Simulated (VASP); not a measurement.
# Al2Os (I4/mmm) in VASP: a series of runs

The runs below take Al2Os through single point, with r2SCAN.

All numbers are computed with VASP 6.6.1; they aren't measurements. Logs are shortened: lines on timing, memory, paths and dates and some standing lists are left out, and cuts for length are marked.

## Step 1: The cell of the first run

It takes space group I4/mmm (No. 139, tetragonal). Conventional cell: a = 3.173 Å, b = 3.173 Å, c = 8.352 Å, α = 90.00°, β = 90.00°, γ = 90.00°. Al (site symmetry 4mm) has 5 Os at 2.62 to 2.83 Å and 9 Al at 2.69 to 3.17 Å within 3.5 Å. Within 3.5 Å of Os (site symmetry 4/mmm) lie 10 Al at 2.62 to 2.83 Å and 4 Os at 3.17 Å.

## Step 2: Single point, r2SCAN

Input file POSCAR:

```
Al2Os
1.0
   -1.5863471612      1.5863471612      4.1759430862
    1.5863471612     -1.5863471612      4.1759430862
    1.5863471612      1.5863471612     -4.1759430862
Al Os
2 1
Direct
    0.3389667195      0.3389667195      0.0000000000
    0.6610332805      0.6610332805      0.0000000000
    0.0000000000      0.0000000000      0.0000000000
```

Input file INCAR.step1:

```
ALGO = Normal
EDIFF = 1E-4
ENCUT = 520
GGA = PE
ISMEAR = 0
LASPH = T
LCHARG = F
LREAL = F
LWAVE = T
NBANDS = 14
NELM = 100
PREC = Accurate
SIGMA = 0.02
```

Input file INCAR.step2:

```
ALGO = Normal
EDIFF = 1E-6
ENCUT = 520
ISIF = 2
ISMEAR = 0
ISTART = 1
LASPH = T
LCHARG = F
LMIXTAU = T
LREAL = F
LWAVE = F
METAGGA = R2SCAN
NBANDS = 14
NELM = 100
PREC = Accurate
SIGMA = 0.02
```

Input file KPOINTS:

```
k-points
0
Gamma
  16 16 16
```

Potentials or basis: VASP PAW PBE potentials, release 64 (Al, Os).

Launch:

```sh
$ cat potpaw_PBE.64/Al/POTCAR potpaw_PBE.64/Os/POTCAR > POTCAR
$ cp INCAR.step1 INCAR
$ mpirun -np 1 vasp_std > vasp.out
$ cp INCAR.step2 INCAR
$ mpirun -np 1 vasp_std > vasp.out
```

OUTCAR:

```text
EDIFF = 1E-6
   ENCUT = 520
   ISIF = 2
   ISMEAR = 0
   ISTART = 1
   LASPH = T
   LREAL = F
   METAGGA = R2SCAN
   NELM = 100
   PREC = Accurate

 ion  position               nearest neighbor table
   1  0.339  0.339  0.000-   3 2.62   3 2.62   3 2.62   3 2.62   2 2.69   2 2.69   2 2.69   2 2.69
                             2 2.69   3 2.83
   2  0.661  0.661  0.000-   3 2.62   3 2.62   3 2.62   3 2.62   1 2.69   1 2.69   1 2.69   1 2.69
                             1 2.69   3 2.83
   3  0.000  0.000  0.000-   2 2.62   2 2.62   2 2.62   1 2.62   2 2.62   1 2.62   1 2.62   1 2.62
                             1 2.83   2 2.83

  LATTYP: Found a body centered tetragonal cell.
 ALAT       =     3.1726943224
 C/A-ratio  =     2.6324269922

  Lattice vectors:

 A1 = (  -1.5863471612,   1.5863471612,   4.1759430862)
 A2 = (   1.5863471612,  -1.5863471612,   4.1759430862)
 A3 = (   1.5863471612,   1.5863471612,  -4.1759430862)

Analysis of symmetry for initial positions (statically):
=====================================================================
 Subroutine PRICEL returns:
 Original cell was already a primitive cell.

 Routine SETGRP: Setting up the symmetry group for a
 body centered tetragonal supercell.

 Subroutine GETGRP returns: Found 16 space group operations
 (whereof 16 operations were pure point group operations)
 out of a pool of 16 trial point group operations.

The static configuration has the point symmetry D_4h.

Analysis of symmetry for dynamics (positions and initial velocities):
=====================================================================
 Subroutine PRICEL returns:
 Original cell was already a primitive cell.

 Routine SETGRP: Setting up the symmetry group for a
 body centered tetragonal supercell.

 Subroutine GETGRP returns: Found 16 space group operations
 (whereof 16 operations were pure point group operations)
 out of a pool of 16 trial point group operations.

The dynamic configuration has the point symmetry D_4h.

 Subroutine INISYM returns: Found 16 space group operations
 (whereof 16 operations are pure point group operations),
 and found     1 'primitive' translations

----------------------------------------------------------------------------------------

                                     Primitive cell

  volume of cell :      42.0350

  direct lattice vectors                    reciprocal lattice vectors
    -1.586347161  1.586347161  4.175943086     0.000000000  0.315189520  0.119733433
     1.586347161 -1.586347161  4.175943086     0.315189520  0.000000000  0.119733433
     1.586347161  1.586347161 -4.175943086     0.315189520  0.315189520  0.000000000

  length of vectors
     4.740410878  4.740410878  4.740410878     0.337165432  0.337165432  0.445745294

  position of ions in fractional coordinates (direct lattice)
     0.338966720  0.338966720  0.000000000
     0.661033280  0.661033280  0.000000000
     0.000000000  0.000000000  0.000000000

  ion indices of the primitive-cell ions
   primitive index   ion index
                 1           1
                 2           2
                 3           3

----------------------------------------------------------------------------------------

 KPOINTS: k-points

Automatic generation of k-mesh.
 Grid dimensions read from file:
 generate k-points for:   16   16   16

 Generating k-lattice:

  Cartesian coordinates                     Fractional coordinates (reciprocal lattice)
     0.000000000  0.019699345  0.007483340     0.062500000  0.000000000 -0.000000000
     0.019699345  0.000000000  0.007483340     0.000000000  0.062500000 -0.000000000
     0.019699345  0.019699345  0.000000000     0.000000000  0.000000000  0.062500000

  Length of vectors
     0.021072839  0.021072839  0.027859081

  Shift w.r.t. Gamma in fractional coordinates (k-lattice)
     0.000000000  0.000000000  0.000000000

 Subroutine IBZKPT returns following result:
 ===========================================

 Found    349 irreducible k-points:

 Following reciprocal coordinates:
            Coordinates               Weight
  0.000000  0.000000  0.000000      1.000000
  0.062500  0.000000  0.000000      8.000000
  0.125000  0.000000  0.000000      8.000000
  0.187500  0.000000  0.000000      8.000000
  0.250000  0.000000  0.000000      8.000000
  0.312500  0.000000  0.000000      8.000000
[... 16 lines left out ...]
 -0.125000  0.062500  0.000000     16.000000
 -0.062500  0.062500  0.000000      4.000000
 [... further k-points ...]
   k-points           NKPTS =    349   k-points in BZ     NKDIM =    349   number of bands    NBANDS=     14
   number of dos      NEDOS =    301   number of ions     NIONS =      3
   total plane-waves  NPLWV =  46656
   dimension x,y,z NGX =    36 NGY =   36 NGZ =   36
   dimension x,y,z NGXF=    72 NGYF=   72 NGZF=   72
   ions per type =               2   1
   NGX,Y,Z   is equivalent  to a cutoff of  12.63, 12.63, 12.63 a.u.
   NGXF,Y,Z  is equivalent  to a cutoff of  25.25, 25.25, 25.25 a.u.
 SYSTEM =  unknown system
   PREC   = accura    normal or accurate (medium, high low for compatibility)
   ISTART =      1    job   : 0-new  1-cont  2-samecut
   ICHARG =      0    charge: 1-file 2-atom 10-const
   ISPIN  =      1    spin polarized calculation?
   LNONCOLLINEAR =      F non collinear calculations
   LSORBIT =      F    spin-orbit coupling
   LASPH  =      T    aspherical Exc in radial PAW
   ENCUT  =  520.0 eV  38.22 Ry    6.18 a.u.   8.81  8.81  8.81*2*pi/ulx,y,z
   NELM   =    100;   NELMIN=  2; NELMDL=  0     # of ELM steps
   EDIFF  = 0.1E-05   stopping-criterion for ELM
   LREAL  =      F    real-space projection
   EDIFFG = 0.1E-04   stopping-criterion for IOM
   NSW    =      0    number of steps for IOM
   IBRION =     -1    ionic relax: 0-MD 1-quasi-New 2-CG
   NFREE  =      0    steps in history (QN), initial steepest desc. (CG)
   ISIF   =      2    stress and relaxation
   ISYM   =      2    0-nonsym 1-usesym 2-fastsym
   POTIM  = 0.5000    time-step for ionic-motion
   TEBEG  =    0.0;   TEEND  =   0.0 temperature during run
   PSTRESS=    0.0 pullay stress
   NELECT =      14.0000    total number of electrons
   NUPDOWN=      -1.0000    fix difference up-down
   EMIN   =  10.00;   EMAX   =-10.00  energy-range for DOS
   EFERMI =   0.00;   METHOD = LEGACY
   ISMEAR =     0;   SIGMA  =   0.02  broadening in eV -4-tet -1-fermi 0-gaus
   EFERMI_NEDOS =   21; number of points for ismear=-14 and -15
   IALGO  =     38    algorithm
   IMIX   =      4    mixing-type and parameters
     AMIX     =   0.40;   BMIX     =  1.00
     AMIX_MAG =   1.60;   BMIX_MAG =  1.00
  volume/ion in A,a.u.               =      14.01        94.56
  Fermi-wavevector in a.u.,A,eV,Ry     =   1.134786  2.144434 17.520745  1.287738
  Thomas-Fermi vector in A             =   2.271490
   LORBIT       =      0    0 simple, 1 ext, 2 COOP (PROOUT), +10 PAW based schemes
   METAGGA = R2SCAN    functional components
   LHFCALC =     F    Hartree Fock is set to
   AEXX    =    0.0000 exact exchange contribution
   IVDW    =     0    specifies the selected vdW correction
   LEPSILON=     F    determine dielectric tensor
   LRPA    =     F    only Hartree local field effects (RPA)
 non-spin polarized calculation
 Gauss-broadening in eV      SIGMA  =   0.02
  energy-cutoff  :      520.00
  volume of cell :       42.03
 maximum number of plane-waves:      1156
   NGX = 17   NGY = 17   NGZ = 17

 number of electron      14.0000000 magnetization

 Free energy of the ion-electron system (eV)
  ---------------------------------------------------
  ext. energy  EPLUGINS =         0.00000000
  ---------------------------------------------------
  free energy    TOTEN  =       -68.44832377 eV

  energy without entropy =      -68.44832377  energy(sigma->0) =      -68.44832377

 E-fermi :   9.1322     XC(G=0): -12.8139

 val. band max:        9.0327206071   @ k =  -0.2500   0.2500   0.0000
 cond. band min:       9.5218052982   @ k =   0.5000   0.5000   0.1875
 fundamental gap:      0.4890846912
 Fermi energy:         9.1321543619

 k-point     1 :       0.0000    0.0000    0.0000
  band No.  band energies     occupation
      1      -2.9680      2.00000
      2       3.0908      2.00000
      3       5.0032      2.00000
      4       6.9270      2.00000
      5       6.9270      2.00000
      6       7.1181      2.00000
      7       8.2054      2.00000
      8      12.3271      0.00000
      9      13.7292      0.00000
     10      15.0155      0.00000
     11      15.0155      0.00000
     12      16.0378      0.00000
     13      16.0378      0.00000
     14      17.0869      0.00000

 k-point     2 :       0.0625    0.0000    0.0000
  band No.  band energies     occupation
      1      -2.8880      2.00000
      2       3.1275      2.00000
      3       5.0297      2.00000
      4       6.4630      2.00000
      5       6.9518      2.00000
      6       7.4834      2.00000
      7       8.0980      2.00000
      8      12.3446      0.00000
      9      13.5955      0.00000
     10      14.5760      0.00000
     11      15.0977      0.00000
     12      15.7907      0.00000
     13      16.1730      0.00000
     14      17.8257      0.00000

 k-point     3 :       0.1250    0.0000    0.0000
  band No.  band energies     occupation
      1      -2.6498      2.00000
      2       3.2289      2.00000
      3       5.0935      2.00000
      4       5.9091      2.00000
      5       7.0230      2.00000
      6       7.7231      2.00000
      7       7.8166      2.00000
      8      12.4090      0.00000
      9      13.0496      0.00000
     10      13.9144      0.00000
     11      15.2515      0.00000
     12      15.7393      0.00000
     13      16.6297      0.00000
     14      19.0883      0.00000
[... 324 lines left out ...]
 k-point    23 :      -0.1250    0.0625    0.0000
  band No.  band energies     occupation
      1      -2.6106      2.00000
      2       3.3647      2.00000
      3       5.1411      2.00000
      4       5.8791      2.00000
      5       6.6709      2.00000
      6       7.6898      2.00000
      7       8.0744      2.00000
      8      12.2898      0.00000
      9      13.2126      0.00000
     10      13.9138      0.00000
     11      14.7774      0.00000
     12      15.4099      0.00000
     13      17.0811      0.00000
     14      19.2618      0.00000

 k-point    24 :      -0.0625    0.0625    0.0000
  band No.  band energies     occupation
      1      -2.8282      2.00000
      2       3.2130      2.00000
      3       5.0630      2.00000
      4       6.3499      2.00000
      5       6.7145      2.00000
      6       7.7738      2.00000
      7       7.9848      2.00000
      8      12.2951      0.00000
      9      13.5234      0.00000
     10      14.7016      0.00000
     11      14.9301      0.00000
     12      15.1362      0.00000
     13      16.6330      0.00000
     14      18.1949      0.00000

 [... further k-points ...]
[... 5 lines left out ...]
  --------------------------------------------------------------------------------------
  -------------------------------------------------------------------------------------
  Total       -0.8624447     -0.8624447     -0.8851085      0.0000000      0.0000000      0.0000000
  in kB      -32.8723533    -32.8723533    -33.7361921      0.0000000      0.0000000      0.0000000
  external PRESSURE =     -33.1602995 kB  Pullay stress =       0.0000000 kB

 VOLUME and BASIS-vectors are now :
 -----------------------------------------------------------------------------
  energy-cutoff  :      520.00
  volume of cell :       42.03
      direct lattice vectors                 reciprocal lattice vectors
    -1.586347161  1.586347161  4.175943086     0.000000000  0.315189520  0.119733433
     1.586347161 -1.586347161  4.175943086     0.315189520  0.000000000  0.119733433
     1.586347161  1.586347161 -4.175943086     0.315189520  0.315189520  0.000000000

 POSITION                                       TOTAL-FORCE (eV/Angst)
 -----------------------------------------------------------------------------------
      0.00000      0.00000      2.83101        -0.000000     -0.000000      0.001502
      0.00000      0.00000      5.52087         0.000000      0.000000     -0.001502
      0.00000      0.00000      0.00000         0.000000      0.000000      0.000000
 -----------------------------------------------------------------------------------
    total drift:                               -0.000000      0.000000      0.000000

  FREE ENERGIE OF THE ION-ELECTRON SYSTEM (eV)
  ---------------------------------------------------
  free  energy   TOTEN  =       -68.4483237696 eV

  energy  without entropy=      -68.4483237696  energy(sigma->0) =      -68.44832377
```

Wall time 11 min (1 thread of Intel Xeon Platinum 8375C at 2.90GHz (Ice Lake), shared host); peak memory 0.38 GiB.

What came out:

```
Free energy            : -68.4483 eV
Pressure               : -3.3 GPa
Band gap on the k mesh : 0.49 eV (least direct gap 1.41 eV)
```

Caveat: the cell stands under tension; the PAW data sets were made with another functional, which shifts forces and pressure a little; spin-orbit coupling is left out, which moves the levels of the heavy elements. A k mesh can miss the band edges.

## Step 3: Single point, r2SCAN

POSCAR is that of step 2.

Input file INCAR.step1:

```
SYSTEM = Al2Os
ALGO = Normal ; EDIFF = 1E-4
ENCUT = 520 ; GGA = PE
ISMEAR = 0 ; LASPH = .TRUE.
LCHARG = .FALSE. ; LREAL = .FALSE.
LWAVE = .TRUE. ; NBANDS = 14
NELM = 100 ; PREC = Accurate
SIGMA = 0.02
```

Input file INCAR.step2:

```
SYSTEM = Al2Os
ALGO = Normal ; EDIFF = 1E-7
ENCUT = 520 ; ISIF = 2
ISMEAR = 0 ; ISTART = 1
LASPH = .TRUE. ; LCHARG = .FALSE.
LMIXTAU = .TRUE. ; LREAL = .FALSE.
LWAVE = .FALSE. ; METAGGA = R2SCAN
NBANDS = 14 ; NELM = 100
PREC = Accurate ; SIGMA = 0.02
```

Input file KPOINTS:

```
k-points
0
G
  16 16 16
  0 0 0
```

Potentials or basis: VASP PAW PBE potentials, release 64 (Al, Os).

Launch:

```sh
$ cat potpaw_PBE.64/Al/POTCAR potpaw_PBE.64/Os/POTCAR > POTCAR
$ cp INCAR.step1 INCAR
$ mpirun -np 1 vasp_std > vasp.out
$ cp INCAR.step2 INCAR
$ mpirun -np 1 vasp_std > vasp.out
```

Wall time 12 min (1 thread of Intel Xeon 6975P-C (Granite Rapids), shared host); peak memory 0.39 GiB.

The run converged. Its results:

* Free energy: -68.4483 eV
* Pressure: -3.3 GPa
* Band gap on the k mesh: 0.49 eV (least direct gap 1.41 eV)

Stress tensor (GPa, compression positive):
```
-3.29  0.00  0.00
 0.00 -3.29  0.00
 0.00  0.00 -3.37
```

Levels at points of the mesh, in eV from the valence-band top:
```tsv
k point	band 4	band 5	band 6	band 7	band 8	band 9	band 10	band 11
(0.00, 0.00, 0.00)	-2.11	-2.11	-1.91	-0.83	3.29	4.70	5.98	5.98
(0.50, 0.00, 0.00)	-3.03	-3.01	-2.80	-1.36	1.23	3.54	5.49	7.01
(0.50, 0.50, 0.00)	-3.68	-3.65	-1.36	-0.74	1.09	2.19	2.84	4.88
(0.50, 0.50, 0.50)	-2.74	-1.48	-1.48	-0.79	2.95	2.95	6.85	7.27
```

Caveat: the cell stands under tension; the PAW data sets were made with another functional, which shifts forces and pressure a little; spin-orbit coupling is left out, which moves the levels of the heavy elements.
